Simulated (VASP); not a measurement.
# Rb2NiO2 (I4/mmm) in VASP: a series of runs

The runs below take Rb2NiO2 through single point, with PBEsol.

All numbers are computed with VASP 6.6.1; they aren't measurements. Logs are shortened: lines on timing, memory, paths and dates and some standing lists are left out, and cuts for length are marked.

## (1) The cell of the first run

The structure is tetragonal, space group I4/mmm (No. 139). The conventional cell has a = 3.867 Å, b = 3.867 Å, c = 12.204 Å, α = 90.00°, β = 90.00°, γ = 90.00°. Within 3.6 Å of Rb (site symmetry 4mm) lie 5 O at 2.66 to 2.76 Å and 4 Ni at 3.32 Å and 4 Rb at 3.59 Å. Ni (site symmetry 4/mmm) has 2 O at 1.55 Å within 2.1 Å. O (site symmetry 4mm) has 1 Ni at 1.55 Å within 2.1 Å.

## (2) Single point, PBEsol

Input file INCAR:

```
SYSTEM = Rb2NiO2
PREC = Accurate
ENCUT = 520
EDIFF = 1E-6
ISMEAR = 0
SIGMA = 0.02
LREAL = .FALSE.
LASPH = .TRUE.
NELM = 60
ALGO = Normal
ISIF = 2
LWAVE = .FALSE.
LCHARG = .FALSE.
GGA = PS
NBANDS = 28
```

Input file KPOINTS:

```
regular mesh
0
G
  10 10 10
  0 0 0
```

Input file POSCAR:

```
Rb2NiO2
1.0
   -1.9336859081      1.9336859081      6.1018326807
    1.9336859081     -1.9336859081      6.1018326807
    1.9336859081      1.9336859081     -6.1018326807
Rb Ni O
2 1 2
Direct
    0.3451000000      0.3451000000      0.0000000000
    0.6549000000      0.6549000000      0.0000000000
    0.0000000000      0.0000000000      0.0000000000
    0.1273000000      0.1273000000      0.0000000000
    0.8727000000      0.8727000000      0.0000000000
```

Potentials or basis: VASP PAW PBE potentials, release 64 (Rb_sv, Ni, O).

Launch:

```
$ cat potpaw_PBE.64/Rb_sv/POTCAR potpaw_PBE.64/Ni/POTCAR potpaw_PBE.64/O/POTCAR > POTCAR
$ mpirun -np 1 vasp_std > vasp.out
```

OUTCAR:

```text
SYSTEM = Rb2NiO2
   PREC = Accurate
   ENCUT = 520
   EDIFF = 1E-6
   ISMEAR = 0
   LREAL = .FALSE.
   LASPH = .TRUE.
   NELM = 60
   ISIF = 2
   GGA = PS

 ion  position               nearest neighbor table
   1  0.345  0.345  0.000-   4 2.66   5 2.76   5 2.76   5 2.76   5 2.76   3 3.32   3 3.32   3 3.32
                             3 3.32   2 3.59   2 3.59   2 3.59   2 3.59   2 3.78   3 4.21   2 5.41
   2  0.655  0.655  0.000-   5 2.66   4 2.76   4 2.76   4 2.76   4 2.76   3 3.32   3 3.32   3 3.32
                             3 3.32   1 3.59   1 3.59   1 3.59   1 3.59   1 3.78   3 4.21   1 5.41
   3  0.000  0.000  0.000-   4 1.55   5 1.55   2 3.32   1 3.32   2 3.32   2 3.32   2 3.32   1 3.32
                             1 3.32   1 3.32   1 4.21   2 4.21
   4  0.127  0.127  0.000-   3 1.55   1 2.66   2 2.76   2 2.76   2 2.76   2 2.76
   5  0.873  0.873  0.000-   3 1.55   2 2.66   1 2.76   1 2.76   1 2.76   1 2.76

  LATTYP: Found a body centered tetragonal cell.
 ALAT       =     3.8673718162
 C/A-ratio  =     3.1555448872

  Lattice vectors:

 A1 = (  -1.9336859081,   1.9336859081,   6.1018326807)
 A2 = (   1.9336859081,  -1.9336859081,   6.1018326807)
 A3 = (   1.9336859081,   1.9336859081,  -6.1018326807)

Analysis of symmetry for initial positions (statically):
=====================================================================
 Subroutine PRICEL returns:
 Original cell was already a primitive cell.

 Routine SETGRP: Setting up the symmetry group for a
 body centered tetragonal supercell.

 Subroutine GETGRP returns: Found 16 space group operations
 (whereof 16 operations were pure point group operations)
 out of a pool of 16 trial point group operations.

The static configuration has the point symmetry D_4h.

Analysis of symmetry for dynamics (positions and initial velocities):
=====================================================================
 Subroutine PRICEL returns:
 Original cell was already a primitive cell.

 Routine SETGRP: Setting up the symmetry group for a
 body centered tetragonal supercell.

 Subroutine GETGRP returns: Found 16 space group operations
 (whereof 16 operations were pure point group operations)
 out of a pool of 16 trial point group operations.

The dynamic configuration has the point symmetry D_4h.

 Subroutine INISYM returns: Found 16 space group operations
 (whereof 16 operations are pure point group operations),
 and found     1 'primitive' translations

----------------------------------------------------------------------------------------

                                     Primitive cell

  volume of cell :      91.2625
[... 100 lines left out ...]
   NFREE  =      0    steps in history (QN), initial steepest desc. (CG)
   ISIF   =      2    stress and relaxation
   ISYM   =      2    0-nonsym 1-usesym 2-fastsym
   POTIM  = 0.5000    time-step for ionic-motion
   TEBEG  =    0.0;   TEEND  =   0.0 temperature during run
   PSTRESS=    0.0 pullay stress
   NELECT =      40.0000    total number of electrons
   NUPDOWN=      -1.0000    fix difference up-down
   EMIN   =  10.00;   EMAX   =-10.00  energy-range for DOS
   EFERMI =   0.00;   METHOD = LEGACY
   ISMEAR =     0;   SIGMA  =   0.02  broadening in eV -4-tet -1-fermi 0-gaus
   EFERMI_NEDOS =   21; number of points for ismear=-14 and -15
   IALGO  =     38    algorithm
   IMIX   =      4    mixing-type and parameters
     AMIX     =   0.40;   BMIX     =  1.00
     AMIX_MAG =   1.60;   BMIX_MAG =  1.00
  volume/ion in A,a.u.               =      18.25       123.17
  Fermi-wavevector in a.u.,A,eV,Ry     =   1.243552  2.349973 21.040358  1.546423
  Thomas-Fermi vector in A             =   2.377858
   LORBIT       =      0    0 simple, 1 ext, 2 COOP (PROOUT), +10 PAW based schemes
   GGA     = PS    functional components
   LHFCALC =     F    Hartree Fock is set to
   AEXX    =    0.0000 exact exchange contribution
   IVDW    =     0    specifies the selected vdW correction
   LEPSILON=     F    determine dielectric tensor
   LRPA    =     F    only Hartree local field effects (RPA)
 non-spin polarized calculation
 Gauss-broadening in eV      SIGMA  =   0.02
  energy-cutoff  :      520.00
  volume of cell :       91.26
 maximum number of plane-waves:      2479
 NGX is ok and might be reduce to    50
   NGX = 25   NGY = 25   NGZ = 25

 number of electron      40.0000005 magnetization

 Free energy of the ion-electron system (eV)
  ---------------------------------------------------
  ext. energy  EPLUGINS =         0.00000000
  ---------------------------------------------------
  free energy    TOTEN  =       -22.60836592 eV

  energy without entropy =      -22.60711835  energy(sigma->0) =      -22.60774214

 E-fermi :   2.4833     XC(G=0):  -9.7176

 val. band max:        2.4781473301   @ k =  -0.1000  -0.4000   0.1000
 cond. band min:       2.4845152644   @ k =  -0.1000  -0.3000   0.1000
 fundamental gap:      0.0063679343
 Fermi energy:         2.4833392193

 k-point     1 :       0.0000    0.0000    0.0000
  band No.  band energies     occupation
      1     -23.9774      2.00000
      2     -23.7242      2.00000
      3     -16.2538      2.00000
      4     -15.4270      2.00000
      5      -8.8536      2.00000
      6      -8.1041      2.00000
[... 733 lines left out ...]
     27      10.0388      0.00000
     28      10.7053      0.00000

 [... further k-points ...]

------------------------ aborting loop because EDIFF is reached ----------------------------------------

  FORCE on cell =-STRESS in cart. coord.  units (eV):
  Direction    XX          YY          ZZ          XY          YZ          ZX
  --------------------------------------------------------------------------------------
  -------------------------------------------------------------------------------------
  Total        3.2822662      3.2822662     20.8145442      0.0000000     -0.0000000      0.0000000
  in kB       57.6225175     57.6225175    365.4141306      0.0000000     -0.0000000      0.0000000
  external PRESSURE =     160.2197219 kB  Pullay stress =       0.0000000 kB

 VOLUME and BASIS-vectors are now :
 -----------------------------------------------------------------------------
  energy-cutoff  :      520.00
  volume of cell :       91.26
      direct lattice vectors                 reciprocal lattice vectors
    -1.933685908  1.933685908  6.101832681     0.000000000  0.258573535  0.081942594
     1.933685908 -1.933685908  6.101832681     0.258573535  0.000000000  0.081942594
     1.933685908  1.933685908 -6.101832681     0.258573535  0.258573535  0.000000000

 POSITION                                       TOTAL-FORCE (eV/Angst)
 -----------------------------------------------------------------------------------
      0.00000      0.00000      4.21148         0.000000      0.000000      0.305511
      0.00000      0.00000      7.99218         0.000000      0.000000     -0.305511
      0.00000      0.00000      0.00000         0.000000      0.000000     -0.000000
      0.00000      0.00000      1.55353        -0.000000     -0.000000      5.146712
      0.00000      0.00000     10.65014        -0.000000     -0.000000     -5.146712
 -----------------------------------------------------------------------------------
    total drift:                                0.000000      0.000000     -0.000000

  FREE ENERGIE OF THE ION-ELECTRON SYSTEM (eV)
  ---------------------------------------------------
  free  energy   TOTEN  =       -22.6083659237 eV

  energy  without entropy=      -22.6071183508  energy(sigma->0) =      -22.60774214
```

OSZICAR:

```text
N       E                     dE             d eps       ncg     rms          rms(c)
DAV:   1     0.343638528731E+03    0.34364E+03   -0.19048E+04  5712   0.142E+03
DAV:   2     0.977234205229E+01   -0.33387E+03   -0.31562E+03  6264   0.345E+02
DAV:   3    -0.280641595383E+02   -0.37837E+02   -0.37380E+02  7468   0.126E+02
DAV:   4    -0.300318425645E+02   -0.19677E+01   -0.19585E+01  8708   0.228E+01
DAV:   5    -0.300822539692E+02   -0.50411E-01   -0.50395E-01  7832   0.346E+00    0.325E+01
DAV:   6    -0.312339480163E+02   -0.11517E+01   -0.10038E+02  7392   0.115E+02    0.346E+01
DAV:   7    -0.223925434256E+02    0.88414E+01   -0.24945E+01  7328   0.115E+02    0.870E+00
DAV:   8    -0.226632993834E+02   -0.27076E+00   -0.46177E+00  6328   0.992E+00    0.472E+00
DAV:   9    -0.226085148810E+02    0.54785E-01   -0.17472E-01 10112   0.483E+00    0.767E-01
DAV:  10    -0.226089042681E+02   -0.38939E-03   -0.39993E-02  8820   0.222E+00    0.364E-01
DAV:  11    -0.226083281528E+02    0.57612E-03   -0.79205E-03  8092   0.128E+00    0.175E-01
DAV:  12    -0.226083037008E+02    0.24452E-04   -0.12220E-03  8616   0.395E-01    0.528E-02
DAV:  13    -0.226083654901E+02   -0.61789E-04   -0.12368E-04  7096   0.957E-02    0.196E-02
DAV:  14    -0.226083638196E+02    0.16704E-05   -0.19448E-05  8780   0.556E-02    0.786E-03
DAV:  15    -0.226083658320E+02   -0.20124E-05   -0.35558E-06  6008   0.145E-02    0.350E-03
DAV:  16    -0.226083659237E+02   -0.91656E-07   -0.33551E-07  5208   0.539E-03
   1 F= -.22608366E+02 E0= -.22607742E+02  d E =-.124757E-02
```

It took 18 min on 1 thread of Intel Xeon 8259CL, shared host; peak memory 0.52 GiB.

What came out:

```yaml
Free_energy: -22.6084 eV
Pressure: 16.0 GPa
Largest_force: 5.147 eV/Å
Band_gap_on_the_k_mesh: zero (bands 20 and 21 overlap by 0.30 eV)
```

Forces in eV/Å, atoms in the order of the input:
```
Rb   0.000  0.000  0.306
Rb   0.000  0.000 -0.306
Ni   0.000  0.000  0.000
O    0.000  0.000  5.147
O    0.000  0.000 -5.147
```

Stress tensor (GPa, compression positive):
```
 5.76  0.00  0.00
 0.00  5.76  0.00
 0.00  0.00 36.54
```

Levels at points of the mesh, in eV from the Fermi level:
| k point | band 18 | band 19 | band 20 | band 21 | band 22 | band 23 |
| --- | --- | --- | --- | --- | --- | --- |
| (0.00, 0.00, 0.00) | -1.80 | -1.51 | 0.21 | 0.21 | 3.10 | 3.70 |
| (0.50, 0.00, 0.00) | -1.58 | -1.15 | -0.27 | -0.09 | 3.25 | 5.43 |
| (0.50, 0.50, 0.00) | -1.39 | -0.55 | 0.17 | 0.19 | 2.66 | 3.93 |
| (0.50, 0.50, 0.50) | -1.81 | -1.51 | 0.17 | 0.17 | 3.54 | 4.18 |

Caveat: the stress differs along the axes, from 6 to 37 GPa; the PAW data sets were made with another functional, which shifts forces and pressure a little; the run has no spin polarisation. With open d or f shells a metallic result of PBEsol can be an artefact of self-interaction; +U or a hybrid may open a gap.

(Continued in part 2 of 3.)
